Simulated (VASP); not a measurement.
# CaPd (Pm-3m) in VASP: settings compared

The runs below take CaPd through single point, relaxation of cell and atoms, with PBEsol, PBEsol+U.

Everything below comes from runs of VASP 6.6.1. Logs are shortened: lines on timing, memory, paths and dates and some standing lists are left out, and cuts for length are marked.

### 1 The cell of the first run

Symmetry: Pm-3m, No. 221, cubic system. Conventional cell: a = 3.470 Å, b = 3.470 Å, c = 3.470 Å, α = 90.00°, β = 90.00°, γ = 90.00°. Within 4.0 Å of Ca (site symmetry m-3m) lie 8 Pd at 3.01 Å and 6 Ca at 3.47 Å. Pd (site symmetry m-3m) has 8 Ca at 3.01 Å and 6 Pd at 3.47 Å within 4.0 Å.

### 2 Single point, PBEsol

Contents of INCAR:

```
SYSTEM = CaPd
  PREC = Accurate
  ENCUT = 500
  EDIFF = 1E-6
  ISMEAR = -1
  SIGMA = 0.05
  LREAL = .FALSE.
  LASPH = .TRUE.
  NELM = 120
  ALGO = Normal
  ISIF = 2
  LWAVE = .FALSE.
  LCHARG = .FALSE.
  GGA = PS
  NBANDS = 17
  GGA_COMPAT = .FALSE.
```

Contents of KPOINTS:

```
Automatic mesh
0
G
  10 10 10
  0 0 0
```

Contents of POSCAR:

```
CaPd
1.0
    3.4701636111      0.0000000000      0.0000000000
    0.0000000000      3.4701636111      0.0000000000
    0.0000000000      0.0000000000      3.4701636111
Ca Pd
1 1
Direct
    0.0000000000      0.0000000000      0.0000000000
    0.5000000000      0.5000000000      0.5000000000
```

Potentials or basis: VASP PAW PBE potentials, release 64 (Ca_sv, Pd).

Run with:

```console
$ cat potpaw_PBE.64/Ca_sv/POTCAR potpaw_PBE.64/Pd/POTCAR > POTCAR
$ mpirun -np 1 vasp_std > vasp.out
```

OUTCAR:

```text
SYSTEM = CaPd
   PREC = Accurate
   ENCUT = 500
   EDIFF = 1E-6
   ISMEAR = -1
   LREAL = .FALSE.
   LASPH = .TRUE.
   NELM = 120
   ISIF = 2
   GGA = PS

 ion  position               nearest neighbor table
   1  0.000  0.000  0.000-   2 3.01   2 3.01   2 3.01   2 3.01   2 3.01   2 3.01   2 3.01   2 3.01

   2  0.500  0.500  0.500-   1 3.01   1 3.01   1 3.01   1 3.01   1 3.01   1 3.01   1 3.01   1 3.01

  LATTYP: Found a simple cubic cell.
 ALAT       =     3.4701636111

  Lattice vectors:

 A1 = (   3.4701636111,   0.0000000000,   0.0000000000)
 A2 = (   0.0000000000,   3.4701636111,   0.0000000000)
 A3 = (   0.0000000000,   0.0000000000,   3.4701636111)

Analysis of symmetry for initial positions (statically):
=====================================================================
 Subroutine PRICEL returns:
 Original cell was already a primitive cell.

 Routine SETGRP: Setting up the symmetry group for a
 simple cubic supercell.

 Subroutine GETGRP returns: Found 48 space group operations
 (whereof 48 operations were pure point group operations)
 out of a pool of 48 trial point group operations.

The static configuration has the point symmetry O_h .

Analysis of symmetry for dynamics (positions and initial velocities):
=====================================================================
 Subroutine PRICEL returns:
 Original cell was already a primitive cell.

 Routine SETGRP: Setting up the symmetry group for a
 simple cubic supercell.

 Subroutine GETGRP returns: Found 48 space group operations
 (whereof 48 operations were pure point group operations)
 out of a pool of 48 trial point group operations.

The dynamic configuration has the point symmetry O_h .

 Subroutine INISYM returns: Found 48 space group operations
 (whereof 48 operations are pure point group operations),
 and found     1 'primitive' translations

----------------------------------------------------------------------------------------

                                     Primitive cell

  volume of cell :      41.7878

  direct lattice vectors                    reciprocal lattice vectors
     3.470163611  0.000000000  0.000000000     0.288170851  0.000000000  0.000000000
     0.000000000  3.470163611  0.000000000     0.000000000  0.288170851  0.000000000
     0.000000000  0.000000000  3.470163611     0.000000000  0.000000000  0.288170851

  length of vectors
     3.470163611  3.470163611  3.470163611     0.288170851  0.288170851  0.288170851

  position of ions in fractional coordinates (direct lattice)
     0.000000000  0.000000000  0.000000000
     0.500000000  0.500000000  0.500000000

  ion indices of the primitive-cell ions
   primitive index   ion index
                 1           1
                 2           2

----------------------------------------------------------------------------------------

 KPOINTS: Automatic mesh

Automatic generation of k-mesh.
 Grid dimensions read from file:
 generate k-points for:   10   10   10

 Generating k-lattice:

  Cartesian coordinates                     Fractional coordinates (reciprocal lattice)
     0.028817085  0.000000000  0.000000000     0.100000000  0.000000000  0.000000000
     0.000000000  0.028817085  0.000000000     0.000000000  0.100000000  0.000000000
     0.000000000  0.000000000  0.028817085     0.000000000  0.000000000  0.100000000

  Length of vectors
     0.028817085  0.028817085  0.028817085

  Shift w.r.t. Gamma in fractional coordinates (k-lattice)
     0.000000000  0.000000000  0.000000000

 Subroutine IBZKPT returns following result:
 ===========================================

 Found     56 irreducible k-points:

 Following reciprocal coordinates:
            Coordinates               Weight
  0.000000  0.000000  0.000000      1.000000
  0.100000  0.000000  0.000000      6.000000
  0.200000  0.000000  0.000000      6.000000
  0.300000  0.000000  0.000000      6.000000
  0.400000  0.000000  0.000000      6.000000
  0.500000  0.000000  0.000000      3.000000
[... 16 lines left out ...]
  0.200000  0.100000  0.100000     24.000000
  0.300000  0.100000  0.100000     24.000000
 [... further k-points ...]
   k-points           NKPTS =     56   k-points in BZ     NKDIM =     56   number of bands    NBANDS=     17
   number of dos      NEDOS =    301   number of ions     NIONS =      2
   total plane-waves  NPLWV =  21952
   dimension x,y,z NGX =    28 NGY =   28 NGZ =   28
   dimension x,y,z NGXF=    56 NGYF=   56 NGZF=   56
   ions per type =               1   1
   NGX,Y,Z   is equivalent  to a cutoff of  13.41, 13.41, 13.41 a.u.
   NGXF,Y,Z  is equivalent  to a cutoff of  26.83, 26.83, 26.83 a.u.
 SYSTEM =  CaPd
   PREC   = accura    normal or accurate (medium, high low for compatibility)
   ISTART =      0    job   : 0-new  1-cont  2-samecut
   ICHARG =      2    charge: 1-file 2-atom 10-const
   ISPIN  =      1    spin polarized calculation?
   LNONCOLLINEAR =      F non collinear calculations
   LSORBIT =      F    spin-orbit coupling
   LASPH  =      T    aspherical Exc in radial PAW
   ENCUT  =  500.0 eV  36.75 Ry    6.06 a.u.   6.33  6.33  6.33*2*pi/ulx,y,z
   NELM   =    120;   NELMIN=  2; NELMDL= -5     # of ELM steps
   EDIFF  = 0.1E-05   stopping-criterion for ELM
   LREAL  =      F    real-space projection
   EDIFFG = 0.1E-04   stopping-criterion for IOM
   NSW    =      0    number of steps for IOM
   IBRION =     -1    ionic relax: 0-MD 1-quasi-New 2-CG
   NFREE  =      0    steps in history (QN), initial steepest desc. (CG)
   ISIF   =      2    stress and relaxation
   ISYM   =      2    0-nonsym 1-usesym 2-fastsym
   POTIM  = 0.5000    time-step for ionic-motion
   TEBEG  =    0.0;   TEEND  =   0.0 temperature during run
   PSTRESS=    0.0 pullay stress
   NELECT =      20.0000    total number of electrons
   NUPDOWN=      -1.0000    fix difference up-down
   EMIN   =  10.00;   EMAX   =-10.00  energy-range for DOS
   EFERMI =   0.00;   METHOD = LEGACY
   ISMEAR =    -1;   SIGMA  =   0.05  broadening in eV -4-tet -1-fermi 0-gaus
   EFERMI_NEDOS =   21; number of points for ismear=-14 and -15
   IALGO  =     38    algorithm
   IMIX   =      4    mixing-type and parameters
     AMIX     =   0.40;   BMIX     =  1.00
     AMIX_MAG =   1.60;   BMIX_MAG =  1.00
  volume/ion in A,a.u.               =      20.89       141.00
  Fermi-wavevector in a.u.,A,eV,Ry     =   1.280565  2.419916 22.311461  1.639846
  Thomas-Fermi vector in A             =   2.412985
   LORBIT       =      0    0 simple, 1 ext, 2 COOP (PROOUT), +10 PAW based schemes
   GGA     = PS    functional components
   LHFCALC =     F    Hartree Fock is set to
   AEXX    =    0.0000 exact exchange contribution
   IVDW    =     0    specifies the selected vdW correction
   LEPSILON=     F    determine dielectric tensor
   LRPA    =     F    only Hartree local field effects (RPA)
 non-spin polarized calculation
  energy-cutoff  :      500.00
  volume of cell :       41.79
 maximum number of plane-waves:      1082
 NGX is ok and might be reduce to    28
   NGX = 13   NGY = 13   NGZ = 13

 number of electron      20.0000003 magnetization

 Free energy of the ion-electron system (eV)
  ---------------------------------------------------
  ext. energy  EPLUGINS =         0.00000000
  ---------------------------------------------------
  free energy    TOTEN  =        -9.31912864 eV

  energy without entropy =       -9.31191296  energy(sigma->0) =       -9.31552080

 E-fermi :   5.4654     XC(G=0): -10.8181

 val. band max:        5.4502988455   @ k =   0.5000   0.4000   0.0000
 cond. band min:       5.5666311562   @ k =   0.5000   0.4000   0.4000
 fundamental gap:      0.1163323107
 Fermi energy:         5.4653764529

 k-point     1 :       0.0000    0.0000    0.0000
  band No.  band energies     occupation
      1     -34.6664      2.00000
      2     -15.6795      2.00000
      3     -15.6795      2.00000
      4     -15.6795      2.00000
      5       0.1915      2.00000
      6       2.0657      2.00000
[... 9 lines left out ...]
     16      13.1548      0.00000
     17      13.1548      0.00000

 k-point     2 :       0.1000    0.0000    0.0000
  band No.  band energies     occupation
      1     -34.6640      2.00000
      2     -15.7085      2.00000
      3     -15.6777      2.00000
      4     -15.6777      2.00000
      5       0.3503      2.00000
      6       2.1050      2.00000
[... 9 lines left out ...]
     16      12.6650      0.00000
     17      13.8192      0.00000

 k-point     3 :       0.2000    0.0000    0.0000
  band No.  band energies     occupation
      1     -34.6576      2.00000
      2     -15.7832      2.00000
      3     -15.6730      2.00000
      4     -15.6730      2.00000
      5       0.8031      2.00000
      6       2.2120      2.00000
[... 9 lines left out ...]
     16      11.9061      0.00000
     17      15.0709      0.00000

 k-point     4 :       0.3000    0.0000    0.0000
  band No.  band energies     occupation
      1     -34.6498      2.00000
      2     -15.8739      2.00000
      3     -15.6672      2.00000
      4     -15.6672      2.00000
      5       1.4559      2.00000
      6       2.3535      2.00000
[... 9 lines left out ...]
     16      11.7400      0.00000
     17      16.5272      0.00000
[... 343 lines left out ...]
      1     -34.6592      2.00000
      2     -15.7100      2.00000
      3     -15.7011      2.00000
      4     -15.7011      2.00000
      5       0.6548      2.00000
      6       2.2367      2.00000
[... 9 lines left out ...]
     16      13.6446      0.00000
     17      13.6448      0.00000

 k-point    23 :       0.2000    0.1000    0.1000
  band No.  band energies     occupation
      1     -34.6530      2.00000
      2     -15.7777      2.00000
      3     -15.6998      2.00000
      4     -15.6962      2.00000
      5       1.0791      2.00000
      6       2.3288      2.00000
[... 9 lines left out ...]
     16      12.7815      0.00000
     17      14.6419      0.00000

 k-point    24 :       0.3000    0.1000    0.1000
  band No.  band energies     occupation
      1     -34.6453      2.00000
      2     -15.8661      2.00000
      3     -15.6918      2.00000
      4     -15.6902      2.00000
      5       1.6704      2.00000
      6       2.4504      2.00000
[... 9 lines left out ...]
     16      12.2198      0.00000
     17      15.5977      0.00000

 [... further k-points ...]

------------------------ aborting loop because EDIFF is reached ----------------------------------------

  FORCE on cell =-STRESS in cart. coord.  units (eV):
  Direction    XX          YY          ZZ          XY          YZ          ZX
  --------------------------------------------------------------------------------------
  -------------------------------------------------------------------------------------
  Total        0.0211439      0.0211439      0.0211439      0.0000000     -0.0000000      0.0000000
  in kB        0.8106735      0.8106735      0.8106735      0.0000000     -0.0000000      0.0000000
  external PRESSURE =       0.8106735 kB  Pullay stress =       0.0000000 kB

 VOLUME and BASIS-vectors are now :
 -----------------------------------------------------------------------------
  energy-cutoff  :      500.00
  volume of cell :       41.79
      direct lattice vectors                 reciprocal lattice vectors
     3.470163611  0.000000000  0.000000000     0.288170851  0.000000000  0.000000000
     0.000000000  3.470163611  0.000000000     0.000000000  0.288170851  0.000000000
     0.000000000  0.000000000  3.470163611     0.000000000  0.000000000  0.288170851

 POSITION                                       TOTAL-FORCE (eV/Angst)
 -----------------------------------------------------------------------------------
      0.00000      0.00000      0.00000         0.000000      0.000000      0.000000
      1.73508      1.73508      1.73508         0.000000      0.000000      0.000000
 -----------------------------------------------------------------------------------
    total drift:                                0.000000      0.000000      0.000000

  FREE ENERGIE OF THE ION-ELECTRON SYSTEM (eV)
  ---------------------------------------------------
  free  energy   TOTEN  =        -9.3191286411 eV

  energy  without entropy=       -9.3119129574  energy(sigma->0) =       -9.31552080
```

It took 29 s on 1 thread of Intel Xeon (Emerald Rapids), shared host; peak memory 0.18 GiB.

Results:

```
Free energy            : -9.3191 eV
Pressure               : 0.1 GPa
Band gap on the k mesh : zero (bands 10 and 11 overlap by 0.76 eV)
```

Caveat: the PAW data sets were made with another functional, which shifts forces and pressure a little.

[end of part 1 of 2]

The gap in the log of VASP goes by the Fermi energy; the results here count the filled bands.